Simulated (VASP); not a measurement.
# Si (I4/mmm) in VASP: single point with PBEsol

Aim: the single point of Si with PBEsol.

Program: VASP 6.6.1. These are calculated values, not measurements. Logs are shortened: lines on timing, memory, paths and dates and some standing lists are left out, and cuts for length are marked.

**1. The cell of the first run**

It takes space group I4/mmm (No. 139, tetragonal). The conventional cell has a = 6.644 Å, b = 6.644 Å, c = 3.837 Å, α = 90.00°, β = 90.00°, γ = 90.00°. Si (site symmetry m2m) has 4 Si at 2.34 to 2.38 Å within 3.1 Å.

**2. Single point, PBEsol**

Contents of INCAR:

```
SYSTEM = Si
PREC = Accurate
ENCUT = 500
EDIFF = 1E-6
ISMEAR = 0
SIGMA = 0.01
LREAL = .False.
LASPH = .True.
NELM = 120
ALGO = Normal
ISIF = 2
LWAVE = .False.
LCHARG = .False.
GGA = PS
NBANDS = 16
GGA_COMPAT = .False.
```

Contents of KPOINTS:

```
regular mesh
0
Gamma
  4 4 4
  0 0 0
```

Contents of POSCAR:

```
Si
1.0
   -3.3221879718      3.3221879718      1.9186811929
    3.3221879718     -3.3221879718      1.9186811929
    3.3221879718      3.3221879718     -1.9186811929
Si
4
Direct
    0.1787304329      0.1787304329      0.3574608657
    0.8212695671      0.8212695671      0.6425391343
    0.1787304329      0.8212695671      0.0000000000
    0.8212695671      0.1787304329      0.0000000000
```

Potentials or basis: VASP PAW PBE potentials, release 64 (Si).

On the command line:

```console
$ cat potpaw_PBE.64/Si/POTCAR > POTCAR
$ mpirun -np 1 vasp_std > vasp.out
```

OUTCAR:

```text
SYSTEM = Si
   PREC = Accurate
   ENCUT = 500
   EDIFF = 1E-6
   ISMEAR = 0
   LREAL = .False.
   LASPH = .True.
   NELM = 120
   ISIF = 2
   GGA = PS

 ion  position               nearest neighbor table
   1  0.179  0.179  0.357-   2 2.34   2 2.34   3 2.38   4 2.38
   2  0.821  0.821  0.643-   1 2.34   1 2.34   4 2.38   3 2.38
   3  0.179  0.821  0.000-   4 2.34   4 2.34   2 2.38   1 2.38
   4  0.821  0.179  0.000-   3 2.34   3 2.34   2 2.38   1 2.38

  LATTYP: Found a body centered tetragonal cell.
 ALAT       =     6.6443759436
 C/A-ratio  =     0.5775354102

  Lattice vectors:

 A1 = (  -3.3221879718,   3.3221879718,   1.9186811929)
 A2 = (   3.3221879718,  -3.3221879718,   1.9186811929)
 A3 = (   3.3221879718,   3.3221879718,  -1.9186811929)

Analysis of symmetry for initial positions (statically):
=====================================================================
 Subroutine PRICEL returns:
 Original cell was already a primitive cell.

 Routine SETGRP: Setting up the symmetry group for a
 body centered tetragonal supercell.

 Subroutine GETGRP returns: Found 16 space group operations
 (whereof 16 operations were pure point group operations)
 out of a pool of 16 trial point group operations.

The static configuration has the point symmetry D_4h.

Analysis of symmetry for dynamics (positions and initial velocities):
=====================================================================
 Subroutine PRICEL returns:
 Original cell was already a primitive cell.

 Routine SETGRP: Setting up the symmetry group for a
 body centered tetragonal supercell.

 Subroutine GETGRP returns: Found 16 space group operations
 (whereof 16 operations were pure point group operations)
 out of a pool of 16 trial point group operations.

The dynamic configuration has the point symmetry D_4h.

 Subroutine INISYM returns: Found 16 space group operations
 (whereof 16 operations are pure point group operations),
 and found     1 'primitive' translations

----------------------------------------------------------------------------------------

                                     Primitive cell

  volume of cell :      84.7054

  direct lattice vectors                    reciprocal lattice vectors
    -3.322187972  3.322187972  1.918681193     0.000000000  0.150503224  0.260595664
     3.322187972 -3.322187972  1.918681193     0.150503224  0.000000000  0.260595664
     3.322187972  3.322187972 -1.918681193     0.150503224  0.150503224  0.000000000

  length of vectors
     5.074958459  5.074958459  5.074958459     0.300934080  0.300934080  0.212843700

  position of ions in fractional coordinates (direct lattice)
     0.178730433  0.178730433  0.357460866
     0.821269567  0.821269567  0.642539134
     0.178730433  0.821269567  0.000000000
     0.821269567  0.178730433  0.000000000

  ion indices of the primitive-cell ions
   primitive index   ion index
                 1           1
                 2           2
                 3           3
                 4           4

----------------------------------------------------------------------------------------

 KPOINTS: regular mesh

Automatic generation of k-mesh.
 Grid dimensions read from file:
 generate k-points for:    4    4    4

 Generating k-lattice:

  Cartesian coordinates                     Fractional coordinates (reciprocal lattice)
     0.000000000  0.037625806  0.065148916     0.250000000  0.000000000  0.000000000
     0.037625806  0.000000000  0.065148916     0.000000000  0.250000000  0.000000000
     0.037625806  0.037625806  0.000000000     0.000000000  0.000000000  0.250000000

  Length of vectors
     0.075233520  0.075233520  0.053210925

  Shift w.r.t. Gamma in fractional coordinates (k-lattice)
     0.000000000  0.000000000  0.000000000

 Subroutine IBZKPT returns following result:
 ===========================================

 Found     13 irreducible k-points:

 Following reciprocal coordinates:
            Coordinates               Weight
  0.000000  0.000000  0.000000      1.000000
  0.250000  0.000000  0.000000      8.000000
  0.500000  0.000000  0.000000      4.000000
  0.250000  0.250000  0.000000      8.000000
  0.500000  0.250000  0.000000     16.000000
 -0.250000  0.250000  0.000000      4.000000
  0.500000  0.500000  0.000000      2.000000
  0.250000  0.250000  0.250000      2.000000
 -0.250000  0.250000  0.250000      4.000000
  0.500000  0.500000  0.250000      4.000000
 -0.250000  0.500000  0.250000      8.000000
 -0.250000 -0.250000  0.250000      2.000000
  0.500000  0.500000  0.500000      1.000000
   k-points           NKPTS =     13   k-points in BZ     NKDIM =     13   number of bands    NBANDS=     16
   number of dos      NEDOS =    301   number of ions     NIONS =      4
   total plane-waves  NPLWV =  64000
   dimension x,y,z NGX =    40 NGY =   40 NGZ =   40
   dimension x,y,z NGXF=    80 NGYF=   80 NGZF=   80
   ions per type =               4
   NGX,Y,Z   is equivalent  to a cutoff of  13.10, 13.10, 13.10 a.u.
   NGXF,Y,Z  is equivalent  to a cutoff of  26.21, 26.21, 26.21 a.u.
 SYSTEM =  Si
   PREC   = accura    normal or accurate (medium, high low for compatibility)
   ISTART =      0    job   : 0-new  1-cont  2-samecut
   ICHARG =      2    charge: 1-file 2-atom 10-const
   ISPIN  =      1    spin polarized calculation?
   LNONCOLLINEAR =      F non collinear calculations
   LSORBIT =      F    spin-orbit coupling
   LASPH  =      T    aspherical Exc in radial PAW
   ENCUT  =  500.0 eV  36.75 Ry    6.06 a.u.   9.25  9.25  9.25*2*pi/ulx,y,z
   NELM   =    120;   NELMIN=  2; NELMDL= -5     # of ELM steps
   EDIFF  = 0.1E-05   stopping-criterion for ELM
   LREAL  =      F    real-space projection
   EDIFFG = 0.1E-04   stopping-criterion for IOM
   NSW    =      0    number of steps for IOM
   IBRION =     -1    ionic relax: 0-MD 1-quasi-New 2-CG
   NFREE  =      0    steps in history (QN), initial steepest desc. (CG)
   ISIF   =      2    stress and relaxation
   ISYM   =      2    0-nonsym 1-usesym 2-fastsym
   POTIM  = 0.5000    time-step for ionic-motion
   TEBEG  =    0.0;   TEEND  =   0.0 temperature during run
   PSTRESS=    0.0 pullay stress
   NELECT =      16.0000    total number of electrons
   NUPDOWN=      -1.0000    fix difference up-down
   EMIN   =  10.00;   EMAX   =-10.00  energy-range for DOS
   EFERMI =   0.00;   METHOD = LEGACY
   ISMEAR =     0;   SIGMA  =   0.01  broadening in eV -4-tet -1-fermi 0-gaus
   EFERMI_NEDOS =   21; number of points for ismear=-14 and -15
   IALGO  =     38    algorithm
   IMIX   =      4    mixing-type and parameters
     AMIX     =   0.40;   BMIX     =  1.00
     AMIX_MAG =   1.60;   BMIX_MAG =  1.00
  volume/ion in A,a.u.               =      21.18       142.91
  Fermi-wavevector in a.u.,A,eV,Ry     =   0.939315  1.775047 12.004583  0.882312
  Thomas-Fermi vector in A             =   2.066614
   LORBIT       =      0    0 simple, 1 ext, 2 COOP (PROOUT), +10 PAW based schemes
   GGA     = PS    functional components
   LHFCALC =     F    Hartree Fock is set to
   AEXX    =    0.0000 exact exchange contribution
   IVDW    =     0    specifies the selected vdW correction
   LEPSILON=     F    determine dielectric tensor
   LRPA    =     F    only Hartree local field effects (RPA)
 non-spin polarized calculation
 Gauss-broadening in eV      SIGMA  =   0.01
  energy-cutoff  :      500.00
  volume of cell :       84.71
 maximum number of plane-waves:      2179
 NGX is ok and might be reduce to    40
   NGX = 19   NGY = 19   NGZ = 19

 number of electron      16.0000000 magnetization

 Free energy of the ion-electron system (eV)
  ---------------------------------------------------
  ext. energy  EPLUGINS =         0.00000000
  ---------------------------------------------------
  free energy    TOTEN  =       -22.47064572 eV

  energy without entropy =      -22.47064572  energy(sigma->0) =      -22.47064572

 E-fermi :   5.5535     XC(G=0):  -9.2467

 val. band max:        5.4572950805   @ k =   0.5000   0.5000   0.5000
 cond. band min:       5.6129642820   @ k =   0.2500   0.2500   0.2500
 fundamental gap:      0.1556692015
 Fermi energy:         5.5535457610

 k-point     1 :       0.0000    0.0000    0.0000
  band No.  band energies     occupation
      1      -6.6454      2.00000
      2      -2.3871      2.00000
      3      -0.1435      2.00000
      4      -0.1435      2.00000
      5       1.6400      2.00000
      6       3.9644      2.00000
[... 8 lines left out ...]
     15      10.8463      0.00000
     16      12.1586      0.00000

 k-point     2 :       0.2500    0.0000    0.0000
  band No.  band energies     occupation
      1      -5.9652      2.00000
      2      -2.4029      2.00000
      3      -1.0164      2.00000
      4       0.2813      2.00000
      5       1.7533      2.00000
      6       1.9972      2.00000
[... 8 lines left out ...]
     15      11.3240      0.00000
     16      11.3670      0.00000

 k-point     3 :       0.5000    0.0000    0.0000
  band No.  band energies     occupation
      1      -4.6460      2.00000
      2      -2.8003      2.00000
      3      -2.0408      2.00000
      4      -0.7070      2.00000
      5       1.0516      2.00000
      6       1.9041      2.00000
[... 8 lines left out ...]
     15      10.9546      0.00000
     16      13.0588      0.00000

 k-point     4 :       0.2500    0.2500    0.0000
  band No.  band energies     occupation
      1      -4.6604      2.00000
      2      -2.4850      2.00000
      3      -2.3822      2.00000
      4      -0.7700      2.00000
      5       0.9876      2.00000
      6       2.8037      2.00000
[... 8 lines left out ...]
     15      12.1951      0.00000
     16      12.6979      0.00000
[... 115 lines left out ...]
 k-point    11 :      -0.2500    0.5000    0.2500
  band No.  band energies     occupation
      1      -4.7327      2.00000
      2      -3.6877      2.00000
      3      -2.8759      2.00000
      4       0.6619      2.00000
      5       1.2971      2.00000
      6       2.1795      2.00000
[... 8 lines left out ...]
     15      11.6278      0.00000
     16      11.7857      0.00000

 k-point    12 :      -0.2500   -0.2500    0.2500
  band No.  band energies     occupation
      1      -4.7866      2.00000
      2      -2.2603      2.00000
      3      -2.2603      2.00000
      4      -0.0591      2.00000
      5       0.0928      2.00000
      6       2.3663      2.00000
[... 8 lines left out ...]
     15      11.1077      0.00000
     16      11.2988      0.00000

 k-point    13 :       0.5000    0.5000    0.5000
  band No.  band energies     occupation
      1      -4.4250      2.00000
      2      -4.4250      2.00000
      3      -3.7436      2.00000
      4       0.3598      2.00000
      5       2.4976      2.00000
      6       5.2430      2.00000
[... 8 lines left out ...]
     15      10.2810      0.00000
     16      12.1739      0.00000

------------------------ aborting loop because EDIFF is reached ----------------------------------------

  FORCE on cell =-STRESS in cart. coord.  units (eV):
  Direction    XX          YY          ZZ          XY          YZ          ZX
  --------------------------------------------------------------------------------------
  -------------------------------------------------------------------------------------
  Total       -0.0519330     -0.0519330      0.4683208      0.0000000      0.0000000      0.0000000
  in kB       -0.9822967     -0.9822967      8.8581465      0.0000000      0.0000000      0.0000000
  external PRESSURE =       2.2978510 kB  Pullay stress =       0.0000000 kB

 VOLUME and BASIS-vectors are now :
 -----------------------------------------------------------------------------
  energy-cutoff  :      500.00
  volume of cell :       84.71
      direct lattice vectors                 reciprocal lattice vectors
    -3.322187972  3.322187972  1.918681193     0.000000000  0.150503224  0.260595664
     3.322187972 -3.322187972  1.918681193     0.150503224  0.000000000  0.260595664
     3.322187972  3.322187972 -1.918681193     0.150503224  0.150503224  0.000000000

 POSITION                                       TOTAL-FORCE (eV/Angst)
 -----------------------------------------------------------------------------------
      1.18755      1.18755      0.00000        -0.006779     -0.006779      0.000000
      2.13464      2.13464      1.91868         0.006779      0.006779     -0.000000
      2.13464     -2.13464      1.91868         0.006779     -0.006779      0.000000
     -2.13464      2.13464      1.91868        -0.006779      0.006779      0.000000
 -----------------------------------------------------------------------------------
    total drift:                                0.000000      0.000000     -0.000000

  FREE ENERGIE OF THE ION-ELECTRON SYSTEM (eV)
  ---------------------------------------------------
  free  energy   TOTEN  =       -22.4706457234 eV

  energy  without entropy=      -22.4706457234  energy(sigma->0) =      -22.47064572
```

Run time: 12 s. Hardware: 1 thread of Intel Xeon Platinum 8559C (Emerald Rapids), shared host; peak memory 0.22 GiB.

Results:

```
Free energy            : -22.4706 eV
Pressure               : 0.2 GPa
Largest force          : 0.010 eV/Å
Band gap on the k mesh : 0.16 eV, indirect (least direct gap 0.28 eV)
```

Forces on the atoms (eV/Å):
```
Si  -0.007 -0.007  0.000
Si   0.007  0.007  0.000
Si   0.007 -0.007  0.000
Si  -0.007  0.007  0.000
```

Caveat: the k points lie up to 0.47 Å⁻¹ apart; the PAW data sets were made with another functional, which shifts forces and pressure a little.
